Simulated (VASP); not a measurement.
# Sn2Ir (C2) in VASP: single point with PBEsol

Aim: the single point of Sn2Ir with PBEsol.

Everything below comes from runs of VASP 6.6.1. Logs are shortened: lines on timing, memory, paths and dates and some standing lists are left out, and cuts for length are marked.

**1. The cell of the first run**

The structure is monoclinic, space group C2 (No. 5). The conventional cell has a = 7.571 Å, b = 4.803 Å, c = 4.446 Å, α = 90.00°, β = 122.84°, γ = 90.00°. Sn (site symmetry 1) has 4 Ir at 2.70 to 3.04 Å and 6 Sn at 3.07 to 3.38 Å within 3.6 Å. Within 3.6 Å of Ir (site symmetry 2) lie 8 Sn at 2.70 to 3.04 Å.

**2. Single point, PBEsol (strained and its atoms moved)**

Contents of INCAR:

```
SYSTEM = Sn2Ir
PREC     = Accurate       ! precision mode
ENCUT    = 520            ! plane-wave cutoff, eV
EDIFF    = 1E-6           ! SCF threshold, eV
ISMEAR   = 0              ! smearing method
SIGMA    = 0.1            ! smearing width, eV
LREAL    = .FALSE.        ! projectors in reciprocal space
LASPH    = .TRUE.         ! aspherical terms in the spheres
NELM     = 100            ! most SCF steps
ALGO     = Normal         ! electronic algorithm
ISIF     = 2              ! what is computed and relaxed
LWAVE    = .FALSE.        ! write WAVECAR
LCHARG   = .FALSE.        ! write CHGCAR
GGA      = PS             ! functional
NBANDS   = 26             ! bands
```

Contents of KPOINTS:

```
Automatic mesh
0
G
  10 10 10
  0 0 0
```

Contents of POSCAR:

```
Sn2Ir
1.0
    0.1192811600      3.1426339200      3.1426339200
    3.2435982600     -0.0671194200      3.3290345000
    3.2435982600      3.3290345000     -0.0671194200
Sn Ir
2 1
Direct
    0.2422668787      0.2308692137      0.2523679781
    0.7577331213      0.7476320219      0.7691307863
    0.0000000000      0.0214987644     -0.0214987644
```

Potentials or basis: VASP PAW PBE potentials, release 64 (Sn_d, Ir).

Started as:

```bash
cat potpaw_PBE.64/Sn_d/POTCAR potpaw_PBE.64/Ir/POTCAR > POTCAR
mpirun -np 1 vasp_std > vasp.out
```

OUTCAR:

```text
SYSTEM = Sn2Ir
   PREC = Accurate
   ENCUT = 520
   EDIFF = 1E-6
   ISMEAR = 0
   LREAL = .FALSE.
   LASPH = .TRUE.
   NELM = 100
   ISIF = 2
   GGA = PS

 ion  position               nearest neighbor table
   1  0.242  0.231  0.252-   3 2.70   3 2.72   3 2.79   3 3.04   2 3.07   2 3.17   2 3.17   2 3.30
                             2 3.38   2 3.38
   2  0.758  0.748  0.769-   3 2.70   3 2.72   3 2.79   3 3.04   1 3.07   1 3.17   1 3.17   1 3.30
                             1 3.38   1 3.38
   3  0.000  0.021  0.979-   2 2.70   1 2.70   2 2.72   1 2.72   2 2.79   1 2.79   1 3.04   2 3.04

  LATTYP: Found a base centered monoclinic cell.
 ALAT       =     7.5714432698
 B/A-ratio  =     0.6343423258
 C/A-ratio  =     0.5872005833
 COS(beta)  =    -0.5423644836

  Lattice vectors:

 A1 = (   3.1243171000,  -3.2097533400,   0.1864005800)
 A2 = (   3.1243171000,   0.1864005800,  -3.2097533400)
 A3 = (   0.1192811600,   3.1426339200,   3.1426339200)

Analysis of symmetry for initial positions (statically):
=====================================================================
 Subroutine PRICEL returns:
 Original cell was already a primitive cell.

 Routine SETGRP: Setting up the symmetry group for a
 base centered monoclinic supercell.

 Subroutine GETGRP returns: Found  2 space group operations
 (whereof  2 operations were pure point group operations)
 out of a pool of  4 trial point group operations.

The static configuration has the point symmetry C_2 .

Analysis of symmetry for dynamics (positions and initial velocities):
=====================================================================
 Subroutine PRICEL returns:
 Original cell was already a primitive cell.

 Routine SETGRP: Setting up the symmetry group for a
 base centered monoclinic supercell.

 Subroutine GETGRP returns: Found  2 space group operations
 (whereof  2 operations were pure point group operations)
 out of a pool of  4 trial point group operations.

The dynamic configuration has the point symmetry C_2 .

 Subroutine INISYM returns: Found  2 space group operations
 (whereof  2 operations are pure point group operations),
 and found     1 'primitive' translations

----------------------------------------------------------------------------------------

                                     Primitive cell

  volume of cell :      67.9156

  direct lattice vectors                    reciprocal lattice vectors
     0.119281160  3.142633920  3.142633920    -0.163113706  0.162197764  0.162197764
     3.243598260 -0.067119420  3.329034500     0.157148992 -0.150207722  0.144243008
     3.243598260  3.329034500 -0.067119420     0.157148992  0.144243008 -0.150207722

  length of vectors
     4.445955905  4.648430422  4.648430422     0.281464582  0.260891185  0.260891185

  position of ions in fractional coordinates (direct lattice)
     0.242266879  0.230869214  0.252367978
     0.757733121  0.747632022  0.769130786
     1.000000000  0.021498764  0.978501236

  ion indices of the primitive-cell ions
   primitive index   ion index
                 1           1
                 2           2
                 3           3

----------------------------------------------------------------------------------------

 KPOINTS: Automatic mesh

Automatic generation of k-mesh.
 Grid dimensions read from file:
 generate k-points for:   10   10   10

 Generating k-lattice:

  Cartesian coordinates                     Fractional coordinates (reciprocal lattice)
    -0.016311371  0.016219776  0.016219776     0.100000000 -0.000000000 -0.000000000
     0.015714899 -0.015020772  0.014424301    -0.000000000  0.100000000 -0.000000000
     0.015714899  0.014424301 -0.015020772    -0.000000000  0.000000000  0.100000000

  Length of vectors
     0.028146458  0.026089119  0.026089119

  Shift w.r.t. Gamma in fractional coordinates (k-lattice)
     0.000000000  0.000000000  0.000000000

 Subroutine IBZKPT returns following result:
 ===========================================

 Found    282 irreducible k-points:

 Following reciprocal coordinates:
            Coordinates               Weight
  0.000000  0.000000  0.000000      1.000000
  0.100000  0.000000  0.000000      2.000000
  0.200000  0.000000  0.000000      2.000000
  0.300000  0.000000 -0.000000      2.000000
  0.400000 -0.000000 -0.000000      2.000000
  0.500000  0.000000  0.000000      1.000000
[... 16 lines left out ...]
 -0.400000  0.200000  0.000000      4.000000
 -0.300000  0.200000  0.000000      4.000000
 [... further k-points ...]
   k-points           NKPTS =    282   k-points in BZ     NKDIM =    282   number of bands    NBANDS=     26
   number of dos      NEDOS =    301   number of ions     NIONS =      3
   total plane-waves  NPLWV =  46656
   dimension x,y,z NGX =    36 NGY =   36 NGZ =   36
   dimension x,y,z NGXF=    72 NGYF=   72 NGZF=   72
   ions per type =               2   1
   NGX,Y,Z   is equivalent  to a cutoff of  13.46, 12.87, 12.87 a.u.
   NGXF,Y,Z  is equivalent  to a cutoff of  26.92, 25.75, 25.75 a.u.
 SYSTEM =  Sn2Ir
   PREC   = accura    normal or accurate (medium, high low for compatibility)
   ISTART =      0    job   : 0-new  1-cont  2-samecut
   ICHARG =      2    charge: 1-file 2-atom 10-const
   ISPIN  =      1    spin polarized calculation?
   LNONCOLLINEAR =      F non collinear calculations
   LSORBIT =      F    spin-orbit coupling
   LASPH  =      T    aspherical Exc in radial PAW
   ENCUT  =  520.0 eV  38.22 Ry    6.18 a.u.   8.27  8.64  8.64*2*pi/ulx,y,z
   NELM   =    100;   NELMIN=  2; NELMDL= -5     # of ELM steps
   EDIFF  = 0.1E-05   stopping-criterion for ELM
   LREAL  =      F    real-space projection
   EDIFFG = 0.1E-04   stopping-criterion for IOM
   NSW    =      0    number of steps for IOM
   IBRION =     -1    ionic relax: 0-MD 1-quasi-New 2-CG
   NFREE  =      0    steps in history (QN), initial steepest desc. (CG)
   ISIF   =      2    stress and relaxation
   ISYM   =      2    0-nonsym 1-usesym 2-fastsym
   POTIM  = 0.5000    time-step for ionic-motion
   TEBEG  =    0.0;   TEEND  =   0.0 temperature during run
   PSTRESS=    0.0 pullay stress
   NELECT =      37.0000    total number of electrons
   NUPDOWN=      -1.0000    fix difference up-down
   EMIN   =  10.00;   EMAX   =-10.00  energy-range for DOS
   EFERMI =   0.00;   METHOD = LEGACY
   ISMEAR =     0;   SIGMA  =   0.10  broadening in eV -4-tet -1-fermi 0-gaus
   EFERMI_NEDOS =   21; number of points for ismear=-14 and -15
   IALGO  =     38    algorithm
   IMIX   =      4    mixing-type and parameters
     AMIX     =   0.40;   BMIX     =  1.00
     AMIX_MAG =   1.60;   BMIX_MAG =  1.00
  volume/ion in A,a.u.               =      22.64       152.77
  Fermi-wavevector in a.u.,A,eV,Ry     =   1.337064  2.526685 24.323684  1.787740
  Thomas-Fermi vector in A             =   2.465642
   LORBIT       =      0    0 simple, 1 ext, 2 COOP (PROOUT), +10 PAW based schemes
   GGA     = PS    functional components
   LHFCALC =     F    Hartree Fock is set to
   AEXX    =    0.0000 exact exchange contribution
   IVDW    =     0    specifies the selected vdW correction
   LEPSILON=     F    determine dielectric tensor
   LRPA    =     F    only Hartree local field effects (RPA)
 non-spin polarized calculation
 Gauss-broadening in eV      SIGMA  =   0.10
  energy-cutoff  :      520.00
  volume of cell :       67.92
 maximum number of plane-waves:      1844
 NGX is ok and might be reduce to    36
   NGX = 17   NGY = 17   NGZ = 17

 number of electron      37.0000000 magnetization

 Free energy of the ion-electron system (eV)
  ---------------------------------------------------
  ext. energy  EPLUGINS =         0.00000000
  ---------------------------------------------------
  free energy    TOTEN  =       -18.98400059 eV

  energy without entropy =      -18.97765154  energy(sigma->0) =      -18.98082606

 E-fermi :   7.9831     XC(G=0): -11.1633

 val. band max:        7.9807713033   @ k =   0.4000   0.3000   0.3000
 cond. band min:       7.9883425818   @ k =  -0.4000   0.1000   0.0000
 fundamental gap:      0.0075712785
 Fermi energy:         7.9830638457

 k-point     1 :       0.0000    0.0000    0.0000
  band No.  band energies     occupation
      1     -13.3823      2.00000
      2     -13.3305      2.00000
      3     -13.2818      2.00000
      4     -13.2460      2.00000
      5     -13.2354      2.00000
      6     -13.1276      2.00000
[... 18 lines left out ...]
     25      12.9954      0.00000
     26      13.3470      0.00000

 k-point     2 :       0.1000    0.0000    0.0000
  band No.  band energies     occupation
      1     -13.3739      2.00000
      2     -13.3234      2.00000
      3     -13.2777      2.00000
      4     -13.2464      2.00000
      5     -13.2324      2.00000
      6     -13.1291      2.00000
[... 18 lines left out ...]
     25      12.6596      0.00000
     26      13.4321      0.00000

 k-point     3 :       0.2000    0.0000    0.0000
  band No.  band energies     occupation
      1     -13.3495      2.00000
      2     -13.3033      2.00000
      3     -13.2659      2.00000
      4     -13.2446      2.00000
      5     -13.2239      2.00000
      6     -13.1388      2.00000
[... 18 lines left out ...]
     25      13.6234      0.00000
     26      14.2665      0.00000

 k-point     4 :       0.3000    0.0000   -0.0000
  band No.  band energies     occupation
      1     -13.3123      2.00000
      2     -13.2736      2.00000
      3     -13.2485      2.00000
      4     -13.2343      2.00000
      5     -13.2119      2.00000
      6     -13.1560      2.00000
[... 18 lines left out ...]
     25      14.8023      0.00000
     26      15.4002      0.00000

 k-point     5 :       0.4000   -0.0000   -0.0000
  band No.  band energies     occupation
      1     -13.2682      2.00000
      2     -13.2406      2.00000
      3     -13.2282      2.00000
      4     -13.2145      2.00000
      5     -13.2031      2.00000
      6     -13.1773      2.00000
[... 18 lines left out ...]
     25      16.0242      0.00000
     26      16.5917      0.00000

 k-point     6 :       0.5000    0.0000    0.0000
  band No.  band energies     occupation
      1     -13.2352      2.00000
      2     -13.2205      2.00000
      3     -13.2196      2.00000
      4     -13.2040      2.00000
      5     -13.2007      2.00000
      6     -13.1926      2.00000
[... 427 lines left out ...]
 k-point    21 :       0.4000    0.2000   -0.0000
  band No.  band energies     occupation
      1     -13.3340      2.00000
      2     -13.2712      2.00000
      3     -13.2257      2.00000
      4     -13.2180      2.00000
      5     -13.1903      2.00000
      6     -13.1659      2.00000
[... 18 lines left out ...]
     25      16.5561      0.00000
     26      17.4392      0.00000

 k-point    22 :       0.5000    0.2000    0.0000
  band No.  band energies     occupation
      1     -13.3007      2.00000
      2     -13.2529      2.00000
      3     -13.2222      2.00000
      4     -13.2087      2.00000
      5     -13.1860      2.00000
      6     -13.1771      2.00000
[... 18 lines left out ...]
     25      17.3551      0.00000
     26      17.7887      0.00000

 k-point    23 :      -0.4000    0.2000    0.0000
  band No.  band energies     occupation
      1     -13.2753      2.00000
      2     -13.2377      2.00000
      3     -13.2255      2.00000
      4     -13.2144      2.00000
      5     -13.1895      2.00000
      6     -13.1790      2.00000
[... 18 lines left out ...]
     25      15.9315      0.00000
     26      16.8208      0.00000

 k-point    24 :      -0.3000    0.2000    0.0000
  band No.  band energies     occupation
      1     -13.2892      2.00000
      2     -13.2395      2.00000
      3     -13.2232      2.00000
      4     -13.2084      2.00000
      5     -13.2015      2.00000
      6     -13.1816      2.00000
[... 18 lines left out ...]
     25      15.5544      0.00000
     26      17.2467      0.00000

 [... further k-points ...]
[... 5 lines left out ...]
  --------------------------------------------------------------------------------------
  -------------------------------------------------------------------------------------
  Total       -1.3953776     -2.1989383     -2.1989383     -0.4080427      1.6443670     -0.4080429
  in kB      -32.9179484    -51.8745180    -51.8745180     -9.6260183     38.7917865     -9.6260217
  external PRESSURE =     -45.5556615 kB  Pullay stress =       0.0000000 kB

 VOLUME and BASIS-vectors are now :
 -----------------------------------------------------------------------------
  energy-cutoff  :      520.00
  volume of cell :       67.92
      direct lattice vectors                 reciprocal lattice vectors
     0.119281160  3.142633920  3.142633920    -0.163113706  0.162197764  0.162197764
     3.243598260 -0.067119420  3.329034500     0.157148992 -0.150207722  0.144243008
     3.243598260  3.329034500 -0.067119420     0.157148992  0.144243008 -0.150207722

 POSITION                                       TOTAL-FORCE (eV/Angst)
 -----------------------------------------------------------------------------------
      1.59633      1.58600      1.51299         0.761865      0.076165      0.297126
      5.01015      4.89156      4.81855        -0.761865     -0.297126     -0.076165
      3.24360      3.25602      0.00589        -0.000000      0.220961     -0.220961
 -----------------------------------------------------------------------------------
    total drift:                                0.000000     -0.000088      0.000088

  FREE ENERGIE OF THE ION-ELECTRON SYSTEM (eV)
  ---------------------------------------------------
  free  energy   TOTEN  =       -18.9840005867 eV

  energy  without entropy=      -18.9776515353  energy(sigma->0) =      -18.98082606
```

Wall time 5.4 min (1 thread of Intel Xeon Platinum 8124M at 3.00GHz (Skylake/Cascade Lake), shared host); peak memory 0.55 GiB.

What came out:

| Property | Result |
| --- | --- |
| Free energy | -18.9840 eV |
| Pressure | -4.6 GPa |
| Largest force | 0.821 eV/Å |
| Band gap on the k mesh | zero (an odd number of electrons rules out a gap without spin polarisation) |

Forces on the atoms (eV/Å):
```
Sn   0.762  0.076  0.297
Sn  -0.762 -0.297 -0.076
Ir   0.000  0.221 -0.221
```

Caveat: the cell differs from its parent crystal (strained and its atoms moved); the cell stands under tension; the PAW data sets were made with another functional, which shifts forces and pressure a little; spin-orbit coupling is left out, which moves the levels of the heavy elements.
